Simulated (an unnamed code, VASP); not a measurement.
# Bi2TeSe2 in two plane-wave programs, part 2 of 2

Wanted: the spread between two codes on one cell, functional and k mesh.

VASP 6.6.1 and the unnamed code.

So far: Set-up; VASP: single point, PBEsol; the unnamed code: single point, PBEsol.

### 4. Side by side

Known differences besides the PAW data sets themselves: the data sets hold 78 valence electrons in the unnamed code (default PAW (the set named soft_2) files) and 28 in VASP; the cutoff is 420 eV in the unnamed code and 350 eV in VASP (PREC = Normal); the unnamed code makes its cores anew for this functional, VASP keeps those of its PBE data sets; VASP leaves aspherical gradient terms in its spheres out (LASPH is not set), the unnamed code keeps them. Total energies have different zeros and are not compared.

The two programs side by side:

| quantity | unnamed code | VASP | difference |
| --- | --- | --- | --- |
| gap on the k mesh (eV) | 0.834 | 0.819 | +0.015 |

Forces (eV/Å; atoms numbered as in POSCAR):

| atom | unnamed code x, y, z | VASP x, y, z |
| --- | --- | --- |
| Se1 | 0.000, 0.000, -0.162 | 0.000, 0.000, -0.140 |
| Se2 | 0.000, 0.000, -0.194 | 0.000, 0.000, -0.195 |
| Bi3 | 0.000, 0.000, 0.079 | 0.000, 0.000, 0.046 |
| Bi4 | 0.000, 0.000, 0.160 | 0.000, 0.000, 0.213 |
| Te5 | 0.000, 0.000, 0.119 | 0.000, 0.000, 0.077 |

The forces differ by 20 meV/Å r.m.s., which is 23.7 % of the r.m.s. force of 0.09 eV/Å (both taken over all components).

### 5. What moves the difference

The difference is large enough to ask for its cause, so further runs change the set-up of one program at a time, as the table lists.

| run | r.m.s. force difference (meV/Å) |
| --- | --- |
| as above | 20 |
| cores kept as stored, as VASP does, whose cores stay as stored | 20 |
| unnamed code's larger PAW set (cutoff 600 eV) | 19 |
| norm-conserving potentials (cutoff 1170 eV) | 21 |

Wall times of the further runs, in the table's order: the unnamed code 7.6 s, the unnamed code 19 s and the unnamed code 34 s, on 2 threads of Arm Neoverse V1, shared host.

### 6. VASP: single point, LDA

With cell and atoms fixed, the geometry can't cause a difference; cores, projectors, grids and the points listed under the comparison can. The cell compared in this pair holds 344.69 Å³, against 235.52 Å³ for the pair before.

INCAR

```
SYSTEM = Bi2TeSe2
PREC = Normal
ENCUT = 350
EDIFF = 1E-06
NELM = 120
ISMEAR = 0
SIGMA = 0.05
LREAL = .FALSE.
ALGO = Normal
GGA = CA
NBANDS = 20
LORBIT = 11
LWAVE = .FALSE.
LCHARG = .FALSE.
KPAR = 4
IDIPOL = 3
LDIPOL = .TRUE.
DIPOL = 0.5 0.5 0.504
LVHAR = .TRUE.
LVACPOTAV = .TRUE.
```

POSCAR

```
Bi2TeSe2
1.0
    4.2436211220      0.0000000000      0.0000000000
   -2.1218105610      3.6750836960      0.0000000000
    0.0000000000      0.0000000000     22.1014083931
Se Bi Te
2 2 1
Direct
    0.3333333330      0.6666666670      0.6606551100
    0.6666666670      0.3333333330      0.5073576060
    0.0000000000      0.0000000000      0.5922432230
    0.3333333330      0.6666666670      0.4203192780
    0.0000000000      0.0000000000      0.3393448900
```

KPOINTS

```
Automatic mesh
0
Gamma
9 9 1
0 0 0
```

PAW data sets: Se, Bi and Te (PBE family, release 64).

Started as:

```sh
mpirun -np 4 vasp_std
```

Numbers of over 12 decimals in the logs are rounded to 6 here.

Output:

```text
[banner, memory and clock lines left out]
running    4 mpi-ranks, on    1 nodes
[...]
[... a notice as in an earlier step ...]

 LDA part: xc-table for (Slater(with rela. corr.)+CA(PZ))
 , standard interpolation
 POSCAR, INCAR and KPOINTS ok, starting setup
[...]
entering main loop
       N       E                     dE             d eps       ncg     rms          rms(c)
DAV:   1     0.159906114683E+03    0.15991E+03   -0.74253E+03   480   0.747E+02
DAV:   2    -0.257386733497E+01   -0.16248E+03   -0.15844E+03   736   0.155E+02
DAV:   3    -0.224097787878E+02   -0.19836E+02   -0.19601E+02   572   0.623E+01
DAV:   4    -0.233061701898E+02   -0.89639E+00   -0.89258E+00   724   0.146E+01
[...]
DAV:  22    -0.225764097128E+02   -0.24996E-05   -0.98607E-08   352   0.918E-04    0.206E-04
DAV:  23    -0.225764111407E+02   -0.14279E-05   -0.70307E-08   328   0.822E-04    0.274E-04
DAV:  24    -0.225764115480E+02   -0.40729E-06   -0.15326E-08   276   0.416E-04
 [... a notice as in an earlier step ...]

   1 F= -.22576412E+02 E0= -.22576412E+02  d E =-.992590E-16
```

Hardware: 4 MPI ranks of AMD EPYC 7R43 (Zen 3), shared host.

Parts of OUTCAR (step 6):

```text
  Total       -2.5333118     -2.5333118     -1.8958067     -0.0000000     -0.0000000      0.0000000
  in kB      -11.7753940    -11.7753940     -8.8121289     -0.0000000     -0.0000000      0.0000000
  external PRESSURE =     -10.7876390 kB  Pullay stress =       0.0000000 kB

 POSITION                                       TOTAL-FORCE (eV/Angst)
 -----------------------------------------------------------------------------------
     -0.00000      2.45006     14.60141         0.000000     -0.000000     -0.260409
      2.12181      1.22503     11.21332         0.000000      0.000000     -0.194721
      0.00000      0.00000     13.08941        -0.000000      0.000000      0.058701
     -0.00000      2.45006      9.28965        -0.000000      0.000000      0.205673
      0.00000      0.00000      7.50000        -0.000000      0.000000      0.190756
 -----------------------------------------------------------------------------------
    total drift:                                0.000000     -0.000001      0.000169

  FREE ENERGIE OF THE ION-ELECTRON SYSTEM (eV)
  ---------------------------------------------------
  free  energy   TOTEN  =       -22.5764115480 eV

  energy  without entropy=      -22.5764115480  energy(sigma->0) =      -22.57641155

[... 1 part as in an earlier step ...]

[... 2 further parts left out ...]
[key lines of the parts left out:]
E-fermi :  -1.3165
```

The PAW data sets were made with PBE, though LDA sets exist; this is a small mismatch.

### 7. The unnamed code: single point, LDA

The same cell, functional (in two slightly different forms), mesh and smearing now go to the unnamed code, which takes its cutoff from its data sets.

input.yaml

```yaml
crystal:
  lattice:
    - [4.243621122, 0.0, 0.0]
    - [-2.121810561, 3.675083696, 0.0]
    - [0.0, 0.0, 22.1014083931]
  atoms:
    - { symbol: Se, position: [0.333333333, 0.666666667, 0.66065511] }
    - { symbol: Se, position: [0.666666667, 0.333333333, 0.507357606] }
    - { symbol: Bi, position: [0.0, 0.0, 0.592243223] }
    - { symbol: Bi, position: [0.333333333, 0.666666667, 0.420319278] }
    - { symbol: Te, position: [0.0, 0.0, 0.33934489] }
hamiltonian:
  xc: lda
  pseudopotentials: { kind: paw }
kpoints:
  mp_grid: { grid: [9, 9, 1] }
scf:
  occupations: { method: gaussian, width: 0.05 }
  n_extra_bands: 5
efield:
  axis: 3
  dipole_correction: true
  ramp_width: 0.04
output:
  forces: true
  eigenvalues: true
```

Started as:

```sh
dft run input.yaml --threads 2 --pin off --max-ram 4608MiB --backend cpu --events-out ev --progress --plain --runs-dir out
```

Output:

```text
[...]
Crystal: 5 atoms, lattice volume = 344.686 Å³
Basis set: ecut = 420 eV, 6715 PW (Γ)
Bands: 44, of which v1, the nominal top of the filled ones, is band 39 counted from 1 (38 counted from 0)
Symmetry: 6 space group operations
[...]
k-points: 12 of 81 (time reversal used)
[...]
k-point 1: bands = [... 35 lower, -0.7617, -0.1133, -0.0505, 0.1983, 1.5140, 2.2517, 2.3687, 2.8034, ... 1 higher]
  k-point 2: bands = [... 35 lower, -0.8726, -0.5119, -0.1982, 0.2362, 1.7563, 2.7037, 2.7309, 3.3783, ... 1 higher]
  k-point 11: bands = [... 35 lower, -1.8787, -0.9378, -0.1620, -0.0281, 2.3330, 3.2049, 3.2527, 4.4024, ... 1 higher]
[key lines of the parts left out:]
SCF converged after 9 iterations
Free energy (F): -41766.706443 eV
Fermi energy:    0.634855 eV
Dipole field:    D = -0.027771 V/Å  (p = -0.052899 e·Å, saw-weighted, corrected)
Work function:   Φ+ = 5.8723 eV   Φ− = 5.2585 eV
```

Elapsed: 11 s, on 2 threads of Arm Neoverse V1, shared host; peak memory 0.63 GiB; 20 s of CPU time.

### 8. Side by side

What differs besides the data sets and the points named for the pairs above, as far as they apply: the two LDA forms differ slightly. Total energies have different zeros and are not compared.

Compared:

| quantity | unnamed code | VASP | difference |
| --- | --- | --- | --- |
| gap on the k mesh (eV) | 0.792 | 0.777 | +0.015 |

Forces (eV/Å; atoms numbered as in POSCAR):

| atom | unnamed code x, y, z | VASP x, y, z |
| --- | --- | --- |
| Se1 | 0.000, 0.000, -0.333 | 0.000, 0.000, -0.260 |
| Se2 | 0.000, 0.000, -0.191 | 0.000, 0.000, -0.195 |
| Bi3 | 0.000, 0.000, 0.107 | 0.000, 0.000, 0.059 |
| Bi4 | 0.000, 0.000, 0.119 | 0.000, 0.000, 0.206 |
| Te5 | 0.000, 0.000, 0.298 | 0.000, 0.000, 0.191 |

The forces differ by 42 meV/Å r.m.s., which is 37.6 % of the r.m.s. force of 0.11 eV/Å (both taken over all components).

### 9. Looking for the cause

The difference is large enough to ask for its cause, so further runs change the set-up of one program at a time, as the table lists.

| run | r.m.s. force difference (meV/Å) |
| --- | --- |
| as above | 42 |
| cores kept as stored, as VASP does, whose cores stay as stored | 41 |
| unnamed code's larger PAW set (cutoff 600 eV) | 41 |
| norm-conserving potentials (cutoff 1170 eV) | 45 |

Wall times of the further runs, in the table's order: the unnamed code 11 s, the unnamed code 27 s and the unnamed code 57 s, on 2 threads of Arm Neoverse V1, shared host.

### 10. The unnamed code: single point, r2SCAN

A single point gives forces, pressure and levels at one fixed geometry, so differences don't come from the geometry; what else differs is listed under the comparison.

Edit input.yaml of step 7 so:

```diff
@@ -12,3 +12,3 @@
 hamiltonian:
-  xc: lda
+  xc: r2scan
   pseudopotentials: { kind: paw }
@@ -26 +26,5 @@
   eigenvalues: true
+  write_density: true
+  write_potential: true
+  elf: true
+  volumetric_format: npy
```

Output:

```text
[...]
Crystal: 5 atoms, lattice volume = 344.686 Å³
Basis set: ecut = 500 eV, 8775 PW (Γ), exchange–correlation on 128×128×648 points (64 copies of the dense FFT grid, shifted against one another)
Bands: 44, of which v1, the nominal top of the filled ones, is band 39 counted from 1 (38 counted from 0)
Symmetry: 6 space group operations
[...]
k-point 1: bands = [... 35 lower, -0.8306, -0.1701, -0.0202, 0.2475, 1.8975, 2.6127, 2.6261, 3.1675, ... 1 higher]
  k-point 2: bands = [... 35 lower, -0.9195, -0.4615, -0.2682, 0.2806, 2.1489, 2.9739, 3.1047, 3.7727, ... 1 higher]
  k-point 11: bands = [... 35 lower, -1.9182, -1.0055, -0.1576, -0.0110, 2.6950, 3.5680, 3.6220, 4.8000, ... 1 higher]
[key lines of the parts left out:]
SCF converged after 9 iterations
Free energy (F): -42775.017829 eV
Fermi energy:    0.880213 eV
Dipole field:    D = -0.029972 V/Å  (p = -0.057092 e·Å, saw-weighted, corrected)
Work function:   Φ+ = 5.7149 eV   Φ− = 5.0524 eV
```

Run time: 27 s. Hardware: 2 threads; peak memory 1.3 GiB; 53 s of CPU time.

### 11. VASP: single point, r2SCAN

The same cell, functional, mesh and smearing now go to VASP, with its own data sets and cutoff.

Edit INCAR of step 6 so:

```diff
@@ -9,3 +9,4 @@
 ALGO = Normal
-GGA = CA
+METAGGA = R2SCAN
+LASPH = .TRUE.
 NBANDS = 20
```

POSCAR is that of step 6.

KPOINTS is that of step 6.

Started as:

```sh
mpirun -np 4 vasp_std
```

Output:

```text
[banner, memory and clock lines left out]
running    4 mpi-ranks, on    1 nodes
[...]
[... a notice as in an earlier step ...]

 LDA part: xc-table for (None), standard interpolation
 POSCAR, INCAR and KPOINTS ok, starting setup
[...]
entering main loop
       N       E                     dE             d eps       ncg     rms          rms(c)
DAV:   1     0.827928032329E+01    0.82793E+01   -0.75542E+03   480   0.756E+02
DAV:   2    -0.156660576543E+03   -0.16494E+03   -0.16083E+03   724   0.157E+02
DAV:   3    -0.176827130768E+03   -0.20167E+02   -0.19941E+02   572   0.635E+01
DAV:   4    -0.177701068281E+03   -0.87394E+00   -0.87076E+00   704   0.146E+01
[...]
DAV:  22    -0.172888726951E+03   -0.53922E-05   -0.40614E-07   428   0.434E-03    0.790E-04
DAV:  23    -0.172888728194E+03   -0.12427E-05   -0.16873E-07   392   0.318E-03    0.681E-04
DAV:  24    -0.172888728568E+03   -0.37470E-06   -0.84994E-08   308   0.253E-03
 [... a notice as in an earlier step ...]

   1 F= -.17288873E+03 E0= -.17288873E+03  d E =-.122867E-15
```

OUTCAR, selected parts (step 11):

```text
  Total       -0.2898898     -0.2898898     -0.1531202      0.0000000      0.0000000      0.0000000
  in kB       -1.3474720     -1.3474720     -0.7117366      0.0000000      0.0000000      0.0000000
  external PRESSURE =      -1.1355602 kB  Pullay stress =       0.0000000 kB

 POSITION                                       TOTAL-FORCE (eV/Angst)
 -----------------------------------------------------------------------------------
     -0.00000      2.45006     14.60141         0.000000     -0.000000     -0.079817
      2.12181      1.22503     11.21332        -0.000000      0.000000     -0.191704
      0.00000      0.00000     13.08941         0.000000     -0.000000      0.175804
     -0.00000      2.45006      9.28965        -0.000000     -0.000000      0.100594
      0.00000      0.00000      7.50000        -0.000000     -0.000000     -0.004877
 -----------------------------------------------------------------------------------
    total drift:                               -0.000003      0.000001      0.002229

  FREE ENERGIE OF THE ION-ELECTRON SYSTEM (eV)
  ---------------------------------------------------
  free  energy   TOTEN  =      -172.8887285683 eV

  energy  without entropy=     -172.8887285683  energy(sigma->0) =     -172.88872857

[... 2 parts as in an earlier step ...]

[... 1 further part left out ...]
[key lines of the parts left out:]
E-fermi :  -1.3111
```

### 12. Side by side

What differs besides the data sets and the points named for the pairs above, as far as they apply: VASP keeps PBE cores, the unnamed code makes them for the functional; the cutoff is 500 eV in the unnamed code and 350 eV in VASP (PREC = Normal). Total energies have different zeros and are not compared.

Compared:

| quantity | unnamed code | VASP | difference |
| --- | --- | --- | --- |
| gap on the k mesh (eV) | 1.195 | 1.181 | +0.014 |

Forces (eV/Å; atoms numbered as in POSCAR):

| atom | unnamed code x, y, z | VASP x, y, z |
| --- | --- | --- |
| Se1 | 0.000, 0.000, -0.087 | 0.000, 0.000, -0.080 |
| Se2 | 0.000, 0.000, -0.191 | 0.000, 0.000, -0.192 |
| Bi3 | 0.000, 0.000, 0.205 | 0.000, 0.000, 0.176 |
| Bi4 | 0.000, 0.000, 0.048 | 0.000, 0.000, 0.101 |
| Te5 | 0.000, 0.000, 0.025 | 0.000, 0.000, -0.005 |

The forces differ by 18 meV/Å r.m.s., which is 23.4 % of the r.m.s. force of 0.07 eV/Å (both taken over all components).

### 13. What moves the difference

The difference is large enough to ask for its cause, so further runs change the set-up of one program at a time, as the table lists.

| run | r.m.s. force difference (meV/Å) |
| --- | --- |
| as above | 18 |
| cores kept as stored, as VASP does | 17 |
| unnamed code's larger PAW set (cutoff 600 eV) | 17 |
| norm-conserving potentials (cutoff 1230 eV) | 19 |

Wall times of the further runs, in the table's order: the unnamed code 24 s, the unnamed code 45 s and the unnamed code 2.1 min, on 2 threads of Arm Neoverse V1, shared host.

### 14. Outcome

| Quantity | Value |
| --- | --- |
| r.m.s. force difference (single point, PBEsol) | 20 meV/Å |
| r.m.s. force difference (single point, LDA) | 42 meV/Å |
| r.m.s. force difference (single point, r2SCAN) | 18 meV/Å |

What this shows: The r.m.s. force difference is 42 meV/Å (single point, LDA), beyond the 12 meV/Å picked in this series as the mark of a large difference. For single point, PBEsol: no further run halves the r.m.s. force difference; only the unnamed code's side was varied, and the unnamed code's runs with other potentials lie closer to each other than to VASP, which for this quantity points to VASP's side; this was not tested here. For single point, LDA: no further run halves the r.m.s. force difference; only the unnamed code's side was varied, and the unnamed code's runs with other potentials lie closer to each other than to VASP, which for this quantity points to VASP's side; this was not tested here. For single point, r2SCAN: no further run halves the r.m.s. force difference; only the unnamed code's side was varied, and the unnamed code's runs with other potentials lie closer to each other than to VASP, which for this quantity points to VASP's side; this was not tested here. 11 further runs on this material are not shown. How closely two codes agree says nothing of how well the functional describes the real material.

[Lines on the potential files, build, host, timing and source positions are cut from VASP's logs without a mark.]

[Logs are printed without paths, hosts, clocks, repeated set-up lines and the standing remarks that a program may print on its own settings, such as how far it seeks lower states.]

[Hosts, paths, dates, database ids (printed as entryN), source tags and the programs' standing remarks are cut or masked in the printed files.]
